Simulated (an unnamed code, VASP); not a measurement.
**Cross-check of HfS2 between VASP and the unnamed code**

Aim: how closely do two programs agree when they are given the same cell, functional and k mesh? The cell is taken from a series of runs on this material, whose earlier steps may have relaxed, scaled, displaced or heated it; both programs get it as it stands.

Program: the unnamed code. Level of theory: plane waves, with VASP 6.6.1 beside it; PBEsol with D3(BJ). Results are calculated unless marked as measured.

## 1. The starting structure

It takes space group P-3m1 (No. 164, trigonal). Conventional cell: a = 3.515 Å, b = 3.515 Å, c = 5.454 Å, α = 90.00°, β = 90.00°, γ = 120.00°. S has 3 Hf at 2.50 Å nearest. Hf has 6 S at 2.50 Å nearest. Farther neighbours and most contacts between anions are not listed.

## 2. VASP: zone-centre phonons, PBEsol with D3(BJ)

Second derivatives magnify differences that forces hide, and they need a tight electronic threshold.

Lines of VASP's logs that name or quote its potential files are left out.

INCAR

```
SYSTEM = HfS2
PREC = Accurate
ENCUT = 500
EDIFF = 1E-08
NELM = 120
ISMEAR = 0
SIGMA = 0.02
LREAL = .FALSE.
ALGO = Normal
GGA = PS
IVDW = 12
NBANDS = 17
LASPH = .TRUE.
LORBIT = 11
LWAVE = .FALSE.
LCHARG = .FALSE.
ISIF = 2
IBRION = 6
NFREE = 2
POTIM = 0.015
NSW = 1
GGA_COMPAT = .FALSE.
EFERMI = MIDGAP
KPAR = 2
```

POSCAR

```
HfS2
1.0
    3.5146217650      0.0000000000      0.0000000000
   -1.7573108825      3.0437517331      0.0000000000
    0.0000000000      0.0000000000      5.4544749131
S Hf
2 1
Direct
    0.6666666667      0.3333333333      0.7309209311
    0.3333333333      0.6666666667      0.2690790689
    0.0000000000      0.0000000000      0.0000000000
```

KPOINTS

```
Automatic mesh
0
Gamma
15 15 8
0 0 0
```

Potentials, in the order of the species: S and Hf_pv (PBE family, release 64).

Command:

```sh
$ mpirun -np 2 vasp_std
```

Numbers of over 12 decimals in the logs are rounded to 6 here.

Log:

```text
[banner, memory and clock lines left out]
running    2 mpi-ranks, on    1 nodes
 distrk:  each k-point on    1 cores,    2 groups
 distr:  one band on    1 cores,    1 groups

 POSCAR found type information on POSCAR S Hf
 POSCAR found :  2 types and       3 ions
|                                                                             |
|               ----> ADVICE to this user running VASP <----                  |
|                                                                             |
|     You enforced a specific xc type in the INCAR file but a different       |
|     [... a line on the potential file left out ...]
|     I HOPE YOU KNOW WHAT YOU ARE DOING!                                     |
|                                                                             |

 LDA part: xc-table for (Slater+PW92), standard interpolation
 POSCAR, INCAR and KPOINTS ok, starting setup
 FFT: planning ... GRIDC
 FFT: planning ... GRID_SOFT
 FFT: planning ... GRID
 WAVECAR not read
 entering main loop
       N       E                     dE             d eps       ncg     rms          rms(c)
DAV:   1     0.877171623078E+02    0.87717E+02   -0.10912E+04  6528   0.113E+03
DAV:   2    -0.206551472608E+02   -0.10837E+03   -0.10562E+03  8703   0.243E+02
DAV:   3    -0.253794450888E+02   -0.47243E+01   -0.47069E+01  8695   0.441E+01
DAV:   4    -0.254305462855E+02   -0.51101E-01   -0.51080E-01  9092   0.533E+00
DAV:   5    -0.254314079268E+02   -0.86164E-03   -0.86152E-03  9054   0.644E-01    0.561E+01
DAV:   6    -0.240885648590E+02    0.13428E+01   -0.37293E+00  7646   0.945E+00    0.397E+01
DAV:   7    -0.240324574452E+02    0.56107E-01   -0.15553E+00  8674   0.733E+00    0.323E+00
DAV:   8    -0.239754856460E+02    0.56972E-01   -0.23899E-01  7776   0.299E+00    0.200E+00
DAV:   9    -0.239715073921E+02    0.39783E-02   -0.34004E-02  8651   0.106E+00    0.561E-01
DAV:  10    -0.239716480273E+02   -0.14064E-03   -0.26212E-03  8138   0.292E-01    0.298E-01
DAV:  11    -0.239716927539E+02   -0.44727E-04   -0.33934E-04  8567   0.113E-01    0.314E-01
DAV:  12    -0.239716557816E+02    0.36972E-04   -0.12720E-04  7608   0.644E-02    0.384E-02
DAV:  13    -0.239716563288E+02   -0.54718E-06   -0.83285E-06  8791   0.180E-02    0.402E-03
DAV:  14    -0.239716562812E+02    0.47653E-07   -0.31666E-07  8762   0.366E-03    0.123E-03
DAV:  15    -0.239716562786E+02    0.25886E-08   -0.36206E-08  8636   0.119E-03
   1 F= -.25026030E+02 E0= -.25026030E+02  d E =-.133918E-22
[... from here on, the cycles between the ionic steps are left out ...]
   2 F= -.25025421E+02 E0= -.25025421E+02  d E =-.948870E-22
   3 F= -.25025421E+02 E0= -.25025421E+02  d E =-.949382E-22
   4 F= -.25025526E+02 E0= -.25025526E+02  d E =-.867772E-27
   5 F= -.25023867E+02 E0= -.25023867E+02  d E =-.490153E-19
   6 F= -.25025494E+02 E0= -.25025494E+02  d E =-.501530E-23
   7 F= -.25025494E+02 E0= -.25025494E+02  d E =-.501360E-23
   8 F= -.25024020E+02 E0= -.25024020E+02  d E =-.583879E-23
 Finite differences progress:
  Degree of freedom:   4/  4
  Displacement:        1/  2
  Total:               7/  8
 bond charge predicted
       N       E                     dE             d eps       ncg     rms          rms(c)
DAV:   1    -0.239570401654E+02    0.12606E-01   -0.26663E+00  6532   0.126E+01    0.106E+00
DAV:   2    -0.239699142171E+02   -0.12874E-01   -0.14803E-01  8089   0.267E+00    0.440E-01
DAV:   3    -0.239697791420E+02    0.13508E-03   -0.19256E-03  8633   0.371E-01    0.249E-01
DAV:   4    -0.239696630021E+02    0.11614E-03   -0.36197E-04  9169   0.110E-01    0.126E-01
DAV:   5    -0.239696464690E+02    0.16533E-04   -0.68262E-05  8336   0.601E-02    0.567E-02
DAV:   6    -0.239696464757E+02   -0.66948E-08   -0.71635E-06  8517   0.177E-02    0.302E-02
DAV:   7    -0.239696468354E+02   -0.35965E-06   -0.69750E-06  7204   0.133E-02    0.211E-02
DAV:   8    -0.239696464041E+02    0.43122E-06   -0.16876E-06  7058   0.712E-03    0.518E-03
DAV:   9    -0.239696464229E+02   -0.18727E-07   -0.16769E-07  8756   0.231E-03    0.275E-03
DAV:  10    -0.239696464227E+02    0.18713E-09   -0.37253E-09  4005   0.484E-04
   9 F= -.25024020E+02 E0= -.25024020E+02  d E =-.584479E-23
 Finite differences progress:
  Degree of freedom:   4/  4
  Displacement:        2/  2
  Total:               8/  8
```

OUTCAR, selected parts (step 2):

```text
ion  position               nearest neighbor table
   1  0.667  0.333  0.731-   3 2.50   3 2.50   3 2.50
   2  0.333  0.667  0.269-   3 2.50   3 2.50   3 2.50
   3  0.000  0.000  0.000-   1 2.50   2 2.50   2 2.50   1 2.50   1 2.50   2 2.50

  LATTYP: Found a hexagonal cell.
 ALAT       =     3.5146217650
 C/A-ratio  =     1.5519379546

 Subroutine GETGRP returns: Found 12 space group operations
 (whereof 12 operations were pure point group operations)

The static configuration has the point symmetry D_3d.

 Found    192 irreducible k-points:

   k-points           NKPTS =    192   k-points in BZ     NKDIM =    192   number of bands    NBANDS=     17

   dimension x,y,z NGX =    28 NGY =   28 NGZ =   40
   dimension x,y,z NGXF=    56 NGYF=   56 NGZF=   80

   ENCUT  =  500.0 eV  36.75 Ry    6.06 a.u.   6.41  6.41  9.94*2*pi/ulx,y,z

   NELECT =      22.0000    total number of electrons

 k-points in reciprocal lattice and weights: Automatic mesh
   0.00000000  0.00000000  0.00000000       0.001
   0.06666667  0.00000000  0.00000000       0.003
   0.13333333  0.00000000  0.00000000       0.003
   0.20000000  0.00000000  0.00000000       0.003
   0.26666667  0.00000000  0.00000000       0.003
   0.33333333  0.00000000  0.00000000       0.003
   0.40000000  0.00000000  0.00000000       0.003
   0.46666667  0.00000000  0.00000000       0.003
   0.06666667  0.06666667  0.00000000       0.003
[...]
0.33333333  0.26666667  0.50000000       0.007
   0.33333333  0.33333333  0.50000000       0.001

 Edisp (eV)   -1.05437

 average (electrostatic) potential at core
       1 -86.1034       2 -86.0343       3 -37.2635

 E-fermi :   5.1959

 k-point     1 :       0.0000    0.0000    0.0000
  band No.  band energies     occupation
    ...
      7       1.7642      2.00000
      8       1.7642      2.00000
      9       4.6785      2.00000
     10       4.6785      2.00000
     11       5.0640      2.00000
     12       6.5968      0.00000
     13       6.5968      0.00000
     14       6.9862      0.00000
     15       9.7330      0.00000
     16       9.7330      0.00000
    ...

 k-point     2 :       0.0667    0.0000    0.0000
  band No.  band energies     occupation
    ...
      7       1.6991      2.00000
      8       1.7943      2.00000
      9       4.2593      2.00000
     10       4.5060      2.00000
     11       5.0066      2.00000
     12       6.6085      0.00000
     13       6.7810      0.00000
     14       7.0748      0.00000
     15       9.5420      0.00000
     16       9.7511      0.00000
    ...

 k-point     3 :       0.1333    0.0000    0.0000
  band No.  band energies     occupation
    ...
      7       1.5432      2.00000
      8       1.8755      2.00000
      9       3.3597      2.00000
     10       4.1394      2.00000
     11       4.7880      2.00000
     12       6.4538      0.00000
     13       7.1711      0.00000
     14       7.3491      0.00000
     15       9.6356      0.00000
     16       9.8498      0.00000
    ...

 Edisp (eV)   -1.05437

  Total       0.60644     0.60644     0.61599    -0.00000     0.00000     0.00000
  in kB      16.65180    16.65180    16.91399    -0.00000     0.00000     0.00000
  external pressure =       16.74 kB  Pullay stress =        0.00 kB

  energy-cutoff  :      500.00
  volume of cell :       58.35
      direct lattice vectors                 reciprocal lattice vectors
     3.514621765  0.000000000  0.000000000     0.284525638  0.164270954  0.000000000
    -1.757310882  3.043751733  0.000000000     0.000000000  0.328541907  0.000000000
     0.000000000  0.000000000  5.454474913     0.000000000  0.000000000  0.183335704

 POSITION                                       TOTAL-FORCE (eV/Angst)
 -----------------------------------------------------------------------------------
      1.75731      1.01458      3.98679        -0.000000      0.000000     -0.078647
     -0.00000      2.02917      1.46769        -0.000000      0.000000     -0.188215
      0.00000      0.00000     -0.01500         0.000000     -0.000000      0.266862
 -----------------------------------------------------------------------------------
    total drift:                                0.000000      0.000000      0.000135

  FREE ENERGIE OF THE ION-ELECTRON SYSTEM (eV)
  ---------------------------------------------------
  free  energy   TOTEN  =       -25.0240196551 eV

  energy  without entropy=      -25.0240196551  energy(sigma->0) =      -25.02401966

 Eigenvectors and eigenvalues of the dynamical matrix
 ----------------------------------------------------

   1 f  =   10.595266 THz    66.572022 2PiTHz  353.420046 cm-1    43.818481 meV
             X         Y         Z           dx          dy          dz
      1.757311  1.014584  3.986790     0.000000   -0.000000    0.707107
     -0.000000  2.029168  1.467685    -0.000000   -0.000000   -0.707107
      0.000000  0.000000  0.000000     0.000000    0.000000    0.000000

   2 f  =    9.599075 THz    60.312768 2PiTHz  320.190684 cm-1    39.698567 meV
             X         Y         Z           dx          dy          dz
      1.757311  1.014584  3.986790    -0.000000    0.000000   -0.606480
     -0.000000  2.029168  1.467685    -0.000000    0.000000   -0.606480
      0.000000  0.000000  0.000000     0.000000   -0.000000    0.514163

   3 f  =    8.024682 THz    50.420567 2PiTHz  267.674594 cm-1    33.187405 meV
             X         Y         Z           dx          dy          dz
      1.757311  1.014584  3.986790    -0.707107    0.000000    0.000000
     -0.000000  2.029168  1.467685     0.707107   -0.000000   -0.000000
      0.000000  0.000000  0.000000     0.000000    0.000000   -0.000000

   4 f  =    8.024682 THz    50.420567 2PiTHz  267.674594 cm-1    33.187405 meV
             X         Y         Z           dx          dy          dz
      1.757311  1.014584  3.986790     0.000000    0.707107   -0.000000
     -0.000000  2.029168  1.467685    -0.000000   -0.707107    0.000000
      0.000000  0.000000  0.000000    -0.000000   -0.000000    0.000000

   5 f  =    4.953982 THz    31.126786 2PiTHz  165.247046 cm-1    20.488013 meV
             X         Y         Z           dx          dy          dz
      1.757311  1.014584  3.986790     0.606327   -0.000002    0.000000
     -0.000000  2.029168  1.467685     0.606327   -0.000002   -0.000000
      0.000000  0.000000  0.000000    -0.514524    0.000002    0.000000

   6 f  =    4.953982 THz    31.126786 2PiTHz  165.247046 cm-1    20.488013 meV
             X         Y         Z           dx          dy          dz
      1.757311  1.014584  3.986790     0.000002    0.606327   -0.000000
     -0.000000  2.029168  1.467685     0.000002    0.606327   -0.000000
      0.000000  0.000000  0.000000    -0.000002   -0.514524   -0.000000

   7 f/i=    0.000382 THz     0.002398 2PiTHz    0.012729 cm-1     0.001578 meV
             X         Y         Z           dx          dy          dz
      1.757311  1.014584  3.986790     0.000000    0.000000    0.363568
     -0.000000  2.029168  1.467685     0.000000    0.000000    0.363568
      0.000000  0.000000  0.000000     0.000000    0.000000    0.857692

   8 f/i=    0.002282 THz     0.014339 2PiTHz    0.076121 cm-1     0.009438 meV
             X         Y         Z           dx          dy          dz
      1.757311  1.014584  3.986790     0.274458    0.238831   -0.000000
     -0.000000  2.029168  1.467685     0.274458    0.238831   -0.000000
      0.000000  0.000000  0.000000     0.646856    0.562888   -0.000000

   9 f/i=    0.002282 THz     0.014339 2PiTHz    0.076121 cm-1     0.009438 meV
             X         Y         Z           dx          dy          dz
      1.757311  1.014584  3.986790    -0.238831    0.274458   -0.000000
     -0.000000  2.029168  1.467685    -0.238831    0.274458   -0.000000
      0.000000  0.000000  0.000000    -0.562888    0.646856   -0.000000

 ELASTIC MODULI CONTR FROM IONIC RELAXATION (kBar)
 Direction    XX          YY          ZZ          XY          YZ          ZX
 --------------------------------------------------------------------------------
 XX        -559.9930   -321.3985   -652.3622     -0.0000    314.5310      0.0000
 YY        -321.3985   -559.9930   -652.3622     -0.0000   -314.5310      0.0000
 ZZ        -652.3622   -652.3622   -965.6923     -0.0000     -0.0000      0.0000
 XY          -0.0000     -0.0000     -0.0000   -119.2973     -0.0000    314.5309
 YZ         314.5310   -314.5310     -0.0000     -0.0000   -829.2706      0.0000
 ZX           0.0000      0.0000      0.0000    314.5309      0.0000   -829.2701
 --------------------------------------------------------------------------------

 total charge
# of ion       s       p       d       tot
------------------------------------------
    1        1.341   2.414   0.000   3.755
    2        1.341   2.414   0.000   3.755
    3        0.322   6.587   1.555   8.463
--------------------------------------------------
tot          3.004  11.415   1.555  15.973

[... 3 further parts left out ...]
```

The last energy, forces, stress and levels in OUTCAR belong to the last displaced cell, not to the cell of POSCAR.

Levels, forces or a CONTCAR printed for this step are those of its last displaced cell, not of the structure at rest.

(Part 1 of 2 ends here.)

[Lines on the potential files, build, host, timing and source positions are cut from VASP's logs without a mark.]

[Logs are printed without paths, hosts, clocks, repeated set-up lines and the standing remarks that a program may print on its own settings, such as how far it seeks lower states.]

[Hosts, paths, dates, database ids (printed as entryN), source tags and the programs' standing remarks are cut or masked in the printed files.]

[VASP runs that did not converge can be left out without a line of their own.]
